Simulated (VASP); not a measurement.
# BiPd (P6_3/mmc) in VASP: notebook

Runs on BiPd. Level: r2SCAN. Tasks: single point.

Everything below comes from runs of VASP 6.6.1. Logs are shortened: lines on timing, memory, paths and dates and some standing lists are left out, and cuts for length are marked.

## (1) The cell of the first run

Symmetry: P6_3/mmc, No. 194, hexagonal system. Conventional cell: a = 4.086 Å, b = 4.086 Å, c = 5.511 Å, α = 90.00°, β = 90.00°, γ = 120.00°. Bi (site symmetry -6m2) has 6 Pd at 2.73 Å and 6 Bi at 3.63 Å within 3.7 Å. Within 3.6 Å of Pd (site symmetry -3m) lie 6 Bi at 2.73 Å and 2 Pd at 2.76 Å.

## (2) Single point, r2SCAN (19.92 Å³/atom)

The input, POSCAR:

```
BiPd
1.0
    4.0860864886      0.0000000000      0.0000000000
   -2.0430432443      3.5386547012      0.0000000000
    0.0000000000      0.0000000000      5.5112016926
Bi Pd
2 2
Direct
    0.3333333333      0.6666666667      0.2500000000
    0.6666666667      0.3333333333      0.7500000000
    0.0000000000      0.0000000000      0.0000000000
    0.0000000000      0.0000000000      0.5000000000
```

The input, INCAR.step1:

```
SYSTEM = BiPd
PREC = Accurate ; ENCUT = 520
ISMEAR = 0 ; SIGMA = 0.1
LREAL = .False. ; LASPH = .True.
NELM = 100 ; NBANDS = 33
GGA = PE ; ALGO = Normal
EDIFF = 1E-4 ; LWAVE = .True.
LCHARG = .False.
```

The input, INCAR.step2:

```
SYSTEM = BiPd
PREC = Accurate ; ENCUT = 520
EDIFF = 1E-6 ; ISMEAR = 0
SIGMA = 0.1 ; LREAL = .False.
LASPH = .True. ; NELM = 100
ALGO = Normal ; ISIF = 2
LWAVE = .False. ; LCHARG = .False.
METAGGA = R2SCAN ; LMIXTAU = .True.
NBANDS = 33 ; ISTART = 1
```

The input, KPOINTS:

```
Automatic mesh
0
Gamma
  12 12 8
  0 0 0
```

Potentials or basis: VASP PAW PBE potentials, release 64 (Bi_d, Pd).

The run is started by

```bash
$ cat potpaw_PBE.64/Bi_d/POTCAR potpaw_PBE.64/Pd/POTCAR > POTCAR
$ cp INCAR.step1 INCAR
$ mpirun -np 1 vasp_std > vasp.out
$ cp INCAR.step2 INCAR
$ mpirun -np 1 vasp_std > vasp.out
```

OUTCAR:

```text
SYSTEM = BiPd
   PREC = Accurate
   ENCUT = 520
   EDIFF = 1E-6
   ISMEAR = 0
   LREAL = .False.
   LASPH = .True.
   NELM = 100
   ISIF = 2
   METAGGA = R2SCAN
   ISTART = 1

 ion  position               nearest neighbor table
   1  0.333  0.667  0.250-   3 2.73   4 2.73   3 2.73   4 2.73   3 2.73   4 2.73   2 3.63   2 3.63
                             2 3.63   2 3.63   2 3.63   2 3.63
   2  0.667  0.333  0.750-   3 2.73   4 2.73   3 2.73   4 2.73   3 2.73   4 2.73   1 3.63   1 3.63
                             1 3.63   1 3.63   1 3.63   1 3.63
   3  0.000  0.000  0.000-   1 2.73   2 2.73   2 2.73   1 2.73   2 2.73   1 2.73   4 2.76   4 2.76

   4  0.000  0.000  0.500-   1 2.73   2 2.73   2 2.73   1 2.73   2 2.73   1 2.73   3 2.76   3 2.76

  LATTYP: Found a hexagonal cell.
 ALAT       =     4.0860864886
 C/A-ratio  =     1.3487726479

  Lattice vectors:

 A1 = (   4.0860864886,   0.0000000000,   0.0000000000)
 A2 = (  -2.0430432443,   3.5386547012,   0.0000000000)
 A3 = (   0.0000000000,   0.0000000000,   5.5112016926)

Analysis of symmetry for initial positions (statically):
=====================================================================
 Subroutine PRICEL returns:
 Original cell was already a primitive cell.

 Routine SETGRP: Setting up the symmetry group for a
 hexagonal supercell.

 Subroutine GETGRP returns: Found 24 space group operations
 (whereof 12 operations were pure point group operations)
 out of a pool of 24 trial point group operations.

The static configuration has the point symmetry D_3d.
 The point group associated with its full space group is D_6h.

Analysis of symmetry for dynamics (positions and initial velocities):
=====================================================================
 Subroutine PRICEL returns:
 Original cell was already a primitive cell.

 Routine SETGRP: Setting up the symmetry group for a
 hexagonal supercell.

 Subroutine GETGRP returns: Found 24 space group operations
 (whereof 12 operations were pure point group operations)
 out of a pool of 24 trial point group operations.

The dynamic configuration has the point symmetry D_3d.
 The point group associated with its full space group is D_6h.

 Subroutine INISYM returns: Found 24 space group operations
 (whereof 12 operations are pure point group operations),
 and found     1 'primitive' translations

----------------------------------------------------------------------------------------

                                     Primitive cell

  volume of cell :      79.6878

  direct lattice vectors                    reciprocal lattice vectors
     4.086086489  0.000000000  0.000000000     0.244732950  0.141296635  0.000000000
    -2.043043244  3.538654701  0.000000000     0.000000000  0.282593269  0.000000000
     0.000000000  0.000000000  5.511201693     0.000000000  0.000000000  0.181448631

  length of vectors
     4.086086489  4.086086489  5.511201693     0.282593269  0.282593269  0.181448631

  position of ions in fractional coordinates (direct lattice)
     0.333333333  0.666666667  0.250000000
     0.666666667  0.333333333  0.750000000
     0.000000000  0.000000000  0.000000000
     0.000000000  0.000000000  0.500000000

  ion indices of the primitive-cell ions
   primitive index   ion index
                 1           1
                 2           2
                 3           3
                 4           4

----------------------------------------------------------------------------------------

 KPOINTS: Automatic mesh

Automatic generation of k-mesh.
 Grid dimensions read from file:
 generate k-points for:   12   12    8

 Generating k-lattice:

  Cartesian coordinates                     Fractional coordinates (reciprocal lattice)
     0.020394412  0.011774720  0.000000000     0.083333333  0.000000000  0.000000000
     0.000000000  0.023549439  0.000000000     0.000000000  0.083333333  0.000000000
     0.000000000  0.000000000  0.022681079     0.000000000  0.000000000  0.125000000

  Length of vectors
     0.023549439  0.023549439  0.022681079

  Shift w.r.t. Gamma in fractional coordinates (k-lattice)
     0.000000000  0.000000000  0.000000000

 Subroutine IBZKPT returns following result:
 ===========================================

 Found     95 irreducible k-points:

 Following reciprocal coordinates:
            Coordinates               Weight
  0.000000  0.000000  0.000000      1.000000
  0.083333  0.000000  0.000000      6.000000
  0.166667  0.000000  0.000000      6.000000
  0.250000  0.000000  0.000000      6.000000
  0.333333  0.000000  0.000000      6.000000
  0.416667 -0.000000  0.000000      6.000000
[... 16 lines left out ...]
  0.250000  0.000000  0.125000     12.000000
  0.333333  0.000000  0.125000     12.000000
 [... further k-points ...]
   k-points           NKPTS =     95   k-points in BZ     NKDIM =     95   number of bands    NBANDS=     33
   number of dos      NEDOS =    301   number of ions     NIONS =      4
   total plane-waves  NPLWV =  37800
   dimension x,y,z NGX =    30 NGY =   30 NGZ =   42
   dimension x,y,z NGXF=    60 NGYF=   60 NGZF=   84
   ions per type =               2   2
   NGX,Y,Z   is equivalent  to a cutoff of  12.21, 12.21, 12.67 a.u.
   NGXF,Y,Z  is equivalent  to a cutoff of  24.41, 24.41, 25.34 a.u.
 SYSTEM =  BiPd
   PREC   = accura    normal or accurate (medium, high low for compatibility)
   ISTART =      1    job   : 0-new  1-cont  2-samecut
   ICHARG =      0    charge: 1-file 2-atom 10-const
   ISPIN  =      1    spin polarized calculation?
   LNONCOLLINEAR =      F non collinear calculations
   LSORBIT =      F    spin-orbit coupling
   LASPH  =      T    aspherical Exc in radial PAW
   ENCUT  =  520.0 eV  38.22 Ry    6.18 a.u.   7.60  7.60 10.25*2*pi/ulx,y,z
   NELM   =    100;   NELMIN=  2; NELMDL=  0     # of ELM steps
   EDIFF  = 0.1E-05   stopping-criterion for ELM
   LREAL  =      F    real-space projection
   EDIFFG = 0.1E-04   stopping-criterion for IOM
   NSW    =      0    number of steps for IOM
   IBRION =     -1    ionic relax: 0-MD 1-quasi-New 2-CG
   NFREE  =      0    steps in history (QN), initial steepest desc. (CG)
   ISIF   =      2    stress and relaxation
   ISYM   =      2    0-nonsym 1-usesym 2-fastsym
   POTIM  = 0.5000    time-step for ionic-motion
   TEBEG  =    0.0;   TEEND  =   0.0 temperature during run
   PSTRESS=    0.0 pullay stress
   NELECT =      50.0000    total number of electrons
   NUPDOWN=      -1.0000    fix difference up-down
   EMIN   =  10.00;   EMAX   =-10.00  energy-range for DOS
   EFERMI =   0.00;   METHOD = LEGACY
   ISMEAR =     0;   SIGMA  =   0.10  broadening in eV -4-tet -1-fermi 0-gaus
   EFERMI_NEDOS =   21; number of points for ismear=-14 and -15
   IALGO  =     38    algorithm
   IMIX   =      4    mixing-type and parameters
     AMIX     =   0.40;   BMIX     =  1.00
     AMIX_MAG =   1.60;   BMIX_MAG =  1.00
  volume/ion in A,a.u.               =      19.92       134.44
  Fermi-wavevector in a.u.,A,eV,Ry     =   1.401525  2.648498 26.725544  1.964272
  Thomas-Fermi vector in A             =   2.524378
   LORBIT       =      0    0 simple, 1 ext, 2 COOP (PROOUT), +10 PAW based schemes
   METAGGA = R2SCAN    functional components
   LHFCALC =     F    Hartree Fock is set to
   AEXX    =    0.0000 exact exchange contribution
   IVDW    =     0    specifies the selected vdW correction
   LEPSILON=     F    determine dielectric tensor
   LRPA    =     F    only Hartree local field effects (RPA)
 non-spin polarized calculation
 Gauss-broadening in eV      SIGMA  =   0.10
  energy-cutoff  :      520.00
  volume of cell :       79.69
 maximum number of plane-waves:      2163
   NGX = 15   NGY = 15   NGZ = 21

 number of electron      49.9999999 magnetization

 Free energy of the ion-electron system (eV)
  ---------------------------------------------------
  ext. energy  EPLUGINS =         0.00000000
  ---------------------------------------------------
  free energy    TOTEN  =      -163.54114439 eV

  energy without entropy =     -163.53286888  energy(sigma->0) =     -163.53700663

 E-fermi :  10.5598     XC(G=0): -12.8383

 val. band max:       10.5545566680   @ k =   0.4167   0.0833   0.5000
 cond. band min:      10.5620320529   @ k =   0.0000   0.0000   0.0000
 fundamental gap:      0.0074753850
 Fermi energy:        10.5597873330

 k-point     1 :       0.0000    0.0000    0.0000
  band No.  band energies     occupation
      1     -13.2703      2.00000
      2     -13.2703      2.00000
      3     -13.2103      2.00000
      4     -13.2103      2.00000
      5     -13.1944      2.00000
      6     -13.1929      2.00000
[... 25 lines left out ...]
     32      17.3947      0.00000
     33      19.4988      0.00000

 k-point     2 :       0.0833    0.0000    0.0000
  band No.  band energies     occupation
      1     -13.2698      2.00000
      2     -13.2672      2.00000
      3     -13.2136      2.00000
      4     -13.2075      2.00000
      5     -13.1976      2.00000
      6     -13.1909      2.00000
[... 25 lines left out ...]
     32      17.7281      0.00000
     33      19.0140      0.00000

 k-point     3 :       0.1667    0.0000    0.0000
  band No.  band energies     occupation
      1     -13.2685      2.00000
      2     -13.2595      2.00000
      3     -13.2192      2.00000
      4     -13.2041      2.00000
      5     -13.1996      2.00000
      6     -13.1853      2.00000
[... 25 lines left out ...]
     32      18.1548      0.00000
     33      18.6039      0.00000

 k-point     4 :       0.2500    0.0000    0.0000
  band No.  band energies     occupation
      1     -13.2666      2.00000
      2     -13.2526      2.00000
      3     -13.2285      2.00000
      4     -13.2036      2.00000
      5     -13.1888      2.00000
      6     -13.1778      2.00000
[... 25 lines left out ...]
     32      18.1327      0.00000
     33      18.6129      0.00000

 k-point     5 :       0.3333    0.0000    0.0000
  band No.  band energies     occupation
      1     -13.2647      2.00000
      2     -13.2524      2.00000
      3     -13.2388      2.00000
      4     -13.1980      2.00000
      5     -13.1778      2.00000
      6     -13.1733      2.00000
[... 604 lines left out ...]
 k-point    22 :       0.1667    0.0000    0.1250
  band No.  band energies     occupation
      1     -13.2654      2.00000
      2     -13.2584      2.00000
      3     -13.2203      2.00000
      4     -13.2029      2.00000
      5     -13.2014      2.00000
      6     -13.1843      2.00000
[... 25 lines left out ...]
     32      18.4862      0.00000
     33      18.8425      0.00000

 k-point    23 :       0.2500    0.0000    0.1250
  band No.  band energies     occupation
      1     -13.2635      2.00000
      2     -13.2530      2.00000
      3     -13.2274      2.00000
      4     -13.2054      2.00000
      5     -13.1912      2.00000
      6     -13.1769      2.00000
[... 25 lines left out ...]
     32      18.4527      0.00000
     33      18.9369      0.00000

 k-point    24 :       0.3333    0.0000    0.1250
  band No.  band energies     occupation
      1     -13.2616      2.00000
      2     -13.2540      2.00000
      3     -13.2350      2.00000
      4     -13.2019      2.00000
      5     -13.1811      2.00000
      6     -13.1732      2.00000
[... 25 lines left out ...]
     32      18.4423      0.00000
     33      19.9983      0.00000

 [... further k-points ...]

------------------------ aborting loop because EDIFF is reached ----------------------------------------

  FORCE on cell =-STRESS in cart. coord.  units (eV):
  Direction    XX          YY          ZZ          XY          YZ          ZX
  --------------------------------------------------------------------------------------
  -------------------------------------------------------------------------------------
  Total        9.0223649      9.0223649      9.0531862      0.0000000      0.0000000      0.0000000
  in kB      181.4006861    181.4006862    182.0203688      0.0000000      0.0000000      0.0000000
  external PRESSURE =     181.6072470 kB  Pullay stress =       0.0000000 kB

 VOLUME and BASIS-vectors are now :
 -----------------------------------------------------------------------------
  energy-cutoff  :      520.00
  volume of cell :       79.69
      direct lattice vectors                 reciprocal lattice vectors
     4.086086489  0.000000000  0.000000000     0.244732950  0.141296635  0.000000000
    -2.043043244  3.538654701  0.000000000     0.000000000  0.282593269  0.000000000
     0.000000000  0.000000000  5.511201693     0.000000000  0.000000000  0.181448631

 POSITION                                       TOTAL-FORCE (eV/Angst)
 -----------------------------------------------------------------------------------
     -0.00000      2.35910      1.37780         0.000000      0.000000      0.000000
      2.04304      1.17955      4.13340         0.000000     -0.000000      0.000000
      0.00000      0.00000      0.00000        -0.000000     -0.000000      0.000000
      0.00000      0.00000      2.75560        -0.000000     -0.000000      0.000000
 -----------------------------------------------------------------------------------
    total drift:                                0.000000     -0.000000      0.000000

  FREE ENERGIE OF THE ION-ELECTRON SYSTEM (eV)
  ---------------------------------------------------
  free  energy   TOTEN  =      -163.5411443858 eV

  energy  without entropy=     -163.5328688794  energy(sigma->0) =     -163.53700663
```

It took 17 min on 1 thread of Oxide Virtual Turin-like, shared host; peak memory 0.31 GiB.

Results:

* Free energy: -163.5411 eV
* Pressure: 18.2 GPa
* Band gap on the k mesh: zero (bands 25 and 26 overlap by 4.72 eV)

Caveat: the cell stands under pressure; the PAW data sets were made with another functional, which shifts forces and pressure a little; spin-orbit coupling is left out, which moves the levels of the heavy elements.

## (3) Single point, r2SCAN (20.60 Å³/atom)

This run uses another cell than the first one, of 20.60 Å³/atom.

The input, POSCAR:

```
BiPd
1.0
    4.1320014159      0.0000000000      0.0000000000
   -2.0660007080      3.5784181946      0.0000000000
    0.0000000000      0.0000000000      5.5731304906
Bi Pd
2 2
Direct
    0.3333333333      0.6666666667      0.2500000000
    0.6666666667      0.3333333333      0.7500000000
    0.0000000000      0.0000000000      0.0000000000
    0.0000000000      0.0000000000      0.5000000000
```

The input, INCAR.step1:

```
SYSTEM = BiPd
PREC     = Accurate       ! precision mode
ENCUT    = 520            ! plane-wave cutoff, eV
ISMEAR   = 0              ! smearing method
SIGMA    = 0.1            ! smearing width, eV
LREAL    = .FALSE.        ! projectors in reciprocal space
LASPH    = .TRUE.         ! aspherical terms in the spheres
NELM     = 60             ! most SCF steps
NBANDS   = 33             ! bands
GGA      = PE             ! functional
ALGO     = Normal         ! electronic algorithm
EDIFF    = 1E-4           ! SCF threshold, eV
LWAVE    = .TRUE.         ! write WAVECAR
LCHARG   = .FALSE.        ! write CHGCAR
```

The input, INCAR.step2:

```
SYSTEM = BiPd
PREC     = Accurate       ! precision mode
ENCUT    = 520            ! plane-wave cutoff, eV
EDIFF    = 1E-6           ! SCF threshold, eV
ISMEAR   = 0              ! smearing method
SIGMA    = 0.1            ! smearing width, eV
LREAL    = .FALSE.        ! projectors in reciprocal space
LASPH    = .TRUE.         ! aspherical terms in the spheres
NELM     = 60             ! most SCF steps
ALGO     = Normal         ! electronic algorithm
ISIF     = 2              ! what is computed and relaxed
LWAVE    = .FALSE.        ! write WAVECAR
LCHARG   = .FALSE.        ! write CHGCAR
METAGGA  = R2SCAN         ! meta-GGA
LMIXTAU  = .TRUE.       
NBANDS   = 33             ! bands
ISTART   = 1
```

The input, KPOINTS:

```
regular mesh
0
G
  12 12 8
  0 0 0
```

Potentials or basis: VASP PAW PBE potentials, release 64 (Bi_d, Pd).

The run is started by

```bash
$ cat potpaw_PBE.64/Bi_d/POTCAR potpaw_PBE.64/Pd/POTCAR > POTCAR
$ cp INCAR.step1 INCAR
$ mpirun -np 1 vasp_std > vasp.out
$ cp INCAR.step2 INCAR
$ mpirun -np 1 vasp_std > vasp.out
```

Wall time 21 min (1 thread of Oxide Virtual Turin-like, shared host); peak memory 0.33 GiB.

It converged, with:

- Free energy: -163.8003 eV
- Pressure: 12.4 GPa
- Band gap on the k mesh: zero (bands 25 and 26 overlap by 4.53 eV)

Levels at points of the mesh, in eV from the Fermi level:
```
           k point  band 22  band 23  band 24  band 25  band 26  band 27  band 28  band 29
(0.00, 0.00, 0.00)    -2.39     0.01     0.96     0.96     3.36     3.40     3.56     3.56
(0.50, 0.00, 0.00)    -2.52    -2.35    -2.35    -2.32    -1.20     1.91     4.66     4.92
(0.00, 0.00, 0.50)    -3.37    -0.72    -0.72     2.68     2.68     2.68     2.68     5.81
(0.50, 0.00, 0.50)    -3.16    -2.81    -2.81     0.74     0.74     1.88     1.88     5.26
```

Caveat: the cell stands under pressure; the PAW data sets were made with another functional, which shifts forces and pressure a little; spin-orbit coupling is left out, which moves the levels of the heavy elements.
